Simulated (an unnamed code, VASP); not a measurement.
# AlCo in two plane-wave programs, part 2 of 2

One calculation is typed for both programs; each brings its own data sets. How far apart do they land? The cell is taken from a series of runs on this material, whose earlier steps may have relaxed, scaled, displaced or heated it; both programs get it as it stands.

VASP 6.6.1 and the unnamed code.

So far: The structure; the unnamed code: zone-centre phonons, PBEsol.

**3. VASP: zone-centre phonons, PBEsol**

Level of this step: PBEsol, no spin polarisation; plane waves and PAW (Al, Co) (VASP).

The same cell, functional, mesh and smearing now go to VASP, with its own data sets.

Lines of VASP's logs that name or quote its potential files are left out.

INCAR

```
SYSTEM = AlCo
PREC = Accurate
ENCUT = 600
EDIFF = 1E-08
NELM = 120
ISMEAR = 1
SIGMA = 0.2
LREAL = .FALSE.
ALGO = Normal
GGA = PS
NBANDS = 12
LASPH = .TRUE.
LORBIT = 11
LWAVE = .FALSE.
LCHARG = .FALSE.
ISIF = 2
IBRION = 8
GGA_COMPAT = .FALSE.
KPAR = 2
```

POSCAR

```
AlCo
1.0
    2.7657647500      0.0000000000      0.0000000000
    0.0000000000      2.7657647500      0.0000000000
    0.0000000000      0.0000000000      2.8844623595
Al Co
1 1
Direct
    0.0000000000      0.0000000000      0.0000000000
    0.5000000000      0.5000000000      0.5000000000
```

KPOINTS

```
Automatic mesh
0
Gamma
16 16 16
0 0 0
```

Potentials, in the order of the species: Al and Co (PBE family, release 64).

Command:

```sh
mpirun -np 2 vasp_std
```

Numbers of over 12 decimals in the logs are rounded to 6 here.

Output:

```text
[banner, memory and clock lines left out]
running    2 mpi-ranks, on    1 nodes
 distrk:  each k-point on    1 cores,    2 groups
 distr:  one band on    1 cores,    1 groups

 POSCAR found type information on POSCAR AlCo
 POSCAR found :  2 types and       2 ions
|                                                                             |
|               ----> ADVICE to this user running VASP <----                  |
|                                                                             |
|     You enforced a specific xc type in the INCAR file but a different       |
|     [... a line on the potential file left out ...]
|     I HOPE YOU KNOW WHAT YOU ARE DOING!                                     |
|                                                                             |

 LDA part: xc-table for (Slater+PW92), standard interpolation
 POSCAR, INCAR and KPOINTS ok, starting setup
 FFT: planning ... GRIDC
 FFT: planning ... GRID_SOFT
 FFT: planning ... GRID
 WAVECAR not read
 entering main loop
       N       E                     dE             d eps       ncg     rms          rms(c)
DAV:   1     0.396306061535E+02    0.39631E+02   -0.58156E+03  9804   0.119E+03
DAV:   2    -0.132247210618E+02   -0.52855E+02   -0.48688E+02 10004   0.193E+02
DAV:   3    -0.149591206511E+02   -0.17344E+01   -0.17201E+01 11728   0.412E+01
DAV:   4    -0.149866434623E+02   -0.27523E-01   -0.27513E-01 10964   0.464E+00
DAV:   5    -0.149875817566E+02   -0.93829E-03   -0.93827E-03 11880   0.945E-01    0.137E+01
DAV:   6    -0.176750328594E+02   -0.26875E+01   -0.65974E+01 10844   0.112E+02    0.175E+01
DAV:   7    -0.131110076532E+02    0.45640E+01   -0.30455E+01 10920   0.711E+01    0.195E+00
DAV:   8    -0.130779538953E+02    0.33054E-01   -0.20339E-01 10684   0.367E+00    0.116E+00
DAV:   9    -0.130633054537E+02    0.14648E-01   -0.23265E-02 13060   0.193E+00    0.306E-01
DAV:  10    -0.130628185585E+02    0.48690E-03   -0.44440E-04 11168   0.182E-01    0.149E-01
DAV:  11    -0.130627931608E+02    0.25398E-04   -0.29015E-05 11952   0.535E-02    0.126E-02
DAV:  12    -0.130627921016E+02    0.10592E-05   -0.28657E-06 12332   0.183E-02    0.562E-03
DAV:  13    -0.130627920215E+02    0.80060E-07   -0.13116E-07 12916   0.393E-03    0.148E-03
DAV:  14    -0.130627920534E+02   -0.31889E-07   -0.76460E-09  6896   0.703E-04    0.409E-04
DAV:  15    -0.130627920563E+02   -0.29324E-08   -0.97258E-10  5648   0.367E-04
   1 F= -.13062792E+02 E0= -.13062441E+02  d E =-.105337E-02
 Linear response reoptimize wavefunctions to high precision
DAV:   1    -0.130627920622E+02   -0.58818E-08   -0.16724E-10  6188   0.124E-04
DAV:   2    -0.130627920622E+02   -0.56843E-11   -0.31429E-11  5392   0.638E-05
 Linear response DOF=           4
 Linear response progress:
  Degree of freedom:   1/  4
       N       E                     dE             d eps       ncg     rms          rms(c)
RMM:   1    -0.586037624192E-02   -0.58604E-02    0.16429E-04 38754   0.613E-01
RMM:   2    -0.555060188272E-02    0.30977E-03   -0.14653E-04 26530   0.218E-01    0.583E-02
RMM:   3    -0.554367590782E-02    0.69260E-05   -0.10129E-04 28441   0.784E-02    0.292E-02
RMM:   4    -0.562241816200E-02   -0.78742E-04   -0.40040E-05 28418   0.474E-02    0.575E-03
RMM:   5    -0.563008276924E-02   -0.76646E-05   -0.24621E-06 29131   0.118E-02    0.228E-03
RMM:   6    -0.563217775141E-02   -0.20950E-05   -0.39710E-08 28402   0.310E-03    0.864E-04
RMM:   7    -0.563219978341E-02   -0.22032E-07   -0.19518E-08 27063   0.158E-03    0.534E-04
RMM:   8    -0.563208026279E-02    0.11952E-06   -0.36379E-09 31068   0.493E-04    0.298E-04
RMM:   9    -0.563236343067E-02   -0.28317E-06    0.34099E-10 31039   0.137E-04    0.108E-05
RMM:  10    -0.563233092701E-02    0.32504E-07    0.22419E-10 31215   0.471E-05    0.139E-05
RMM:  11    -0.563234571490E-02   -0.14788E-07    0.62840E-11 30701   0.129E-05    0.208E-06
RMM:  12    -0.563234280772E-02    0.29072E-08    0.36974E-11 30591   0.541E-06    0.284E-07
 first order change of Fermi-energy  -0.32502E-05
 force on displaced ion       1 direction 1 :  -8.344   0.000   0.000
 Linear response progress:
  Degree of freedom:   2/  4
       N       E                     dE             d eps       ncg     rms          rms(c)
RMM:   1    -0.664042805404E-02   -0.66404E-02    0.37082E-03 21420   0.690E-01
RMM:   2    -0.631156037352E-02    0.32887E-03   -0.92056E-05 14488   0.257E-01    0.664E-02
RMM:   3    -0.628974224768E-02    0.21818E-04   -0.16295E-04 15711   0.978E-02    0.315E-02
RMM:   4    -0.637561319337E-02   -0.85871E-04   -0.53409E-05 15743   0.546E-02    0.650E-03
RMM:   5    -0.638425105102E-02   -0.86379E-05   -0.34009E-06 16004   0.138E-02    0.270E-03
RMM:   6    -0.638596505159E-02   -0.17140E-05   -0.27537E-07 14509   0.552E-03    0.177E-03
RMM:   7    -0.638633001482E-02   -0.36496E-06   -0.48163E-08 14510   0.299E-03    0.627E-04
RMM:   8    -0.638610635256E-02    0.22366E-06   -0.12942E-08 17087   0.809E-04    0.350E-04
RMM:   9    -0.638645972578E-02   -0.35337E-06   -0.21245E-09 16917   0.206E-04    0.115E-05
RMM:  10    -0.638640549148E-02    0.54234E-07   -0.12336E-10 17162   0.709E-05    0.230E-05
RMM:  11    -0.638642395641E-02   -0.18465E-07   -0.41008E-11 16981   0.238E-05    0.852E-06
RMM:  12    -0.638642426416E-02   -0.30775E-09    0.20493E-11 17250   0.901E-06    0.315E-06
 first order change of Fermi-energy  -0.61585E-04
 force on displaced ion       1 direction 3 :  -0.000  -0.000  -8.552
 Linear response progress:
  Degree of freedom:   3/  4
       N       E                     dE             d eps       ncg     rms          rms(c)
RMM:   1    -0.167181563364E+00   -0.16718E+00   -0.10308E-01 26042   0.260E+00
RMM:   2    -0.167059761582E+00    0.12180E-03   -0.27285E-03 26303   0.536E-01    0.169E-01
RMM:   3    -0.166944795475E+00    0.11497E-03   -0.17628E-04 27594   0.113E-01    0.102E-01
RMM:   4    -0.167286961621E+00   -0.34217E-03   -0.24558E-04 29164   0.119E-01    0.763E-03
RMM:   5    -0.167259044906E+00    0.27917E-04   -0.58225E-06 30102   0.253E-02    0.580E-03
RMM:   6    -0.167243851687E+00    0.15193E-04   -0.30140E-07 27398   0.634E-03    0.458E-03
RMM:   7    -0.167202913244E+00    0.40938E-04   -0.17383E-07 25304   0.558E-03    0.373E-04
RMM:   8    -0.167198591828E+00    0.43214E-05   -0.46180E-08 31289   0.189E-03    0.410E-04
RMM:   9    -0.167201594936E+00   -0.30031E-05   -0.72443E-09 29936   0.713E-04    0.453E-05
RMM:  10    -0.167201553396E+00    0.41540E-07   -0.77958E-10 32308   0.189E-04    0.317E-05
RMM:  11    -0.167201690136E+00   -0.13674E-06   -0.17683E-10 31986   0.686E-05    0.432E-06
RMM:  12    -0.167201754641E+00   -0.64505E-07   -0.83357E-12 32869   0.267E-05    0.200E-06
RMM:  13    -0.167201745129E+00    0.95122E-08   -0.12071E-10 31271   0.133E-05    0.119E-06
 first order change of Fermi-energy   0.13125E-02
 force on displaced ion       2 direction 1 :  -8.349   0.000   0.000
 Linear response progress:
  Degree of freedom:   4/  4
       N       E                     dE             d eps       ncg     rms          rms(c)
RMM:   1    -0.169126676610E+00   -0.16913E+00   -0.10686E-01 14490   0.259E+00
RMM:   2    -0.168526067239E+00    0.60061E-03   -0.26965E-03 14552   0.546E-01    0.168E-01
RMM:   3    -0.168498717446E+00    0.27350E-04   -0.18393E-04 15255   0.111E-01    0.998E-02
RMM:   4    -0.168918934604E+00   -0.42022E-03   -0.20198E-04 16262   0.107E-01    0.804E-03
RMM:   5    -0.168888812922E+00    0.30122E-04   -0.59890E-06 16562   0.256E-02    0.660E-03
RMM:   6    -0.168877756247E+00    0.11057E-04   -0.74295E-07 14578   0.106E-02    0.380E-03
RMM:   7    -0.168842850719E+00    0.34906E-04   -0.20211E-07 16787   0.406E-03    0.361E-04
RMM:   8    -0.168839440669E+00    0.34101E-05   -0.61862E-09 17394   0.856E-04    0.113E-04
RMM:   9    -0.168838702585E+00    0.73808E-06   -0.18822E-09 17401   0.222E-04    0.319E-05
RMM:  10    -0.168838622971E+00    0.79614E-07   -0.41914E-13 17778   0.779E-05    0.155E-05
RMM:  11    -0.168838653197E+00   -0.30226E-07   -0.22525E-10 16730   0.407E-05    0.158E-06
RMM:  12    -0.168838652066E+00    0.11315E-08   -0.17644E-10 18045   0.165E-05    0.119E-06
 first order change of Fermi-energy   0.39759E-02
 force on displaced ion       2 direction 3 :   0.000  -0.000  -8.566
 Linear response finished
```

From OUTCAR (step 3):

```text
ion  position               nearest neighbor table
   1  0.000  0.000  0.000-   2 2.43   2 2.43   2 2.43   2 2.43   2 2.43   2 2.43   2 2.43   2 2.43

  LATTYP: Found a simple tetragonal cell.
 ALAT       =     2.7657647500
 C/A-ratio  =     1.0429167410

 Subroutine GETGRP returns: Found 16 space group operations
 (whereof 16 operations were pure point group operations)

The static configuration has the point symmetry D_4h.

 Found    405 irreducible k-points:

   k-points           NKPTS =    405   k-points in BZ     NKDIM =    405   number of bands    NBANDS=     12

   dimension x,y,z NGX =    24 NGY =   24 NGZ =   24
   dimension x,y,z NGXF=    48 NGYF=   48 NGZF=   48

   ENCUT  =  600.0 eV  44.10 Ry    6.64 a.u.   5.52  5.52  5.76*2*pi/ulx,y,z

   NELECT =      12.0000    total number of electrons

 k-points in reciprocal lattice and weights: Automatic mesh
   0.00000000  0.00000000  0.00000000       0.000
   0.06250000  0.00000000  0.00000000       0.001
   0.12500000  0.00000000  0.00000000       0.001
   0.18750000  0.00000000  0.00000000       0.001
   0.25000000  0.00000000  0.00000000       0.001
   0.31250000  0.00000000  0.00000000       0.001
   0.37500000  0.00000000  0.00000000       0.001
   0.43750000  0.00000000  0.00000000       0.001
   0.50000000  0.00000000  0.00000000       0.000
[...]
0.50000000  0.43750000  0.50000000       0.001
   0.50000000  0.50000000  0.50000000       0.000

 average (electrostatic) potential at core
       1 -68.2164       2 -77.0262

  Total        0.8479109      0.8479109      0.0110002      0.0000000      0.0000000      0.0000000
  in kB       61.5694740     61.5694740      0.7987583      0.0000000      0.0000000      0.0000000
  external PRESSURE =      41.3125688 kB  Pullay stress =       0.0000000 kB

  energy-cutoff  :      600.00
  volume of cell :       22.06
      direct lattice vectors                 reciprocal lattice vectors
     2.765764750  0.000000000  0.000000000     0.361563651  0.000000000  0.000000000
     0.000000000  2.765764750  0.000000000     0.000000000  0.361563651  0.000000000
     0.000000000  0.000000000  2.884462360     0.000000000  0.000000000  0.346685058

 POSITION                                       TOTAL-FORCE (eV/Angst)
 -----------------------------------------------------------------------------------
      0.00000      0.00000      0.00000         0.000000      0.000000      0.000000
      1.38288      1.38288      1.44223         0.000000      0.000000      0.000000
 -----------------------------------------------------------------------------------
    total drift:                                0.000000      0.000000     -0.000000

 Eigenvectors and eigenvalues of the dynamical matrix
 ----------------------------------------------------

   1 f  =   10.629723 THz    66.788518 2PiTHz  354.569384 cm-1    43.960981 meV
             X         Y         Z           dx          dy          dz
      0.000000  0.000000  0.000000    -0.000000   -0.000000    0.828004
      1.382882  1.382882  1.442231     0.000000    0.000000   -0.560723

   2 f  =   10.497915 THz    65.960342 2PiTHz  350.172736 cm-1    43.415866 meV
             X         Y         Z           dx          dy          dz
      0.000000  0.000000  0.000000     0.828156   -0.000000   -0.000000
      1.382882  1.382882  1.442231    -0.560498    0.000000   -0.000000

   3 f  =   10.497915 THz    65.960342 2PiTHz  350.172736 cm-1    43.415866 meV
             X         Y         Z           dx          dy          dz
      0.000000  0.000000  0.000000    -0.000000   -0.828156   -0.000000
      1.382882  1.382882  1.442231     0.000000    0.560498    0.000000

   4 f/i=    0.001260 THz     0.007914 2PiTHz    0.042014 cm-1     0.005209 meV
             X         Y         Z           dx          dy          dz
      0.000000  0.000000  0.000000    -0.079406   -0.554845   -0.000000
      1.382882  1.382882  1.442231    -0.117326   -0.819803   -0.000000

   5 f/i=    0.001260 THz     0.007914 2PiTHz    0.042014 cm-1     0.005209 meV
             X         Y         Z           dx          dy          dz
      0.000000  0.000000  0.000000    -0.554845    0.079406    0.000000
      1.382882  1.382882  1.442231    -0.819803    0.117326    0.000000

   6 f/i=    0.004158 THz     0.026123 2PiTHz    0.138685 cm-1     0.017195 meV
             X         Y         Z           dx          dy          dz
      0.000000  0.000000  0.000000    -0.000000    0.000000   -0.560723
      1.382882  1.382882  1.442231     0.000000    0.000000   -0.828004

 ELASTIC MODULI CONTR FROM IONIC RELAXATION (kBar)
 Direction    XX          YY          ZZ          XY          YZ          ZX
 --------------------------------------------------------------------------------
 XX           0.0000      0.0000      0.0000      0.0000      0.0000      0.0000
 YY           0.0000      0.0000      0.0000      0.0000      0.0000      0.0000
 ZZ           0.0000      0.0000      0.0000      0.0000      0.0000      0.0000
 XY           0.0000      0.0000      0.0000      0.0000      0.0000      0.0000
 YZ           0.0000      0.0000      0.0000      0.0000      0.0000      0.0000
 ZX           0.0000      0.0000      0.0000      0.0000      0.0000      0.0000
 --------------------------------------------------------------------------------
```

This run has no spin polarisation, so a moment on Co, if there is one, isn't seen.

**4. Comparison**

Known differences besides the potentials themselves: the data sets hold 20 valence electrons in the unnamed code (on its PAW soft_1 files) and 12 in VASP; the cutoff is 420 eV in the unnamed code and 600 eV in VASP; the unnamed code makes its cores anew for this functional, VASP keeps those of its PBE data sets. Total energies have different zeros and are not compared.

Compared:

```
                  quantity  unnamed  VASP  difference
optical mode 1 to 2 (cm⁻¹)   348.9  350.2     -0.37 %
     optical mode 3 (cm⁻¹)   352.9  354.6     -0.46 %
```

Modes are paired by rising frequency, not by their patterns, so a pair may set unlike modes beside each other; they are those without the splitting of longitudinal modes.

**5. Summary of results**

| Quantity | Value |
| --- | --- |
| r.m.s. difference of the optical zone-centre modes, each program's sorted by frequency (zone-centre phonons, PBEsol) | 1.4 cm⁻¹ |

The r.m.s. difference of the optical zone-centre modes, each program's sorted by frequency is 1.4 cm⁻¹ (zone-centre phonons, PBEsol). The data sets hold unlike numbers of valence electrons (20 in the unnamed code and 12 in VASP), so part of the differences may come from the potentials. Such differences can come from data sets, numerical settings and the points named under the comparisons, not from the functional's error against experiment.

[Lines on the potential files, build, host, timing and source positions are cut from VASP's logs without a mark.]

[Logs are printed without paths, hosts, clocks, repeated set-up lines and the standing remarks that a program may print on its own settings, such as how far it seeks lower states.]

[Hosts, paths, dates, database ids (printed as entryN), source tags and the programs' standing remarks are cut or masked in the printed files.]

[VASP runs that did not converge can be left out without a line of their own.]
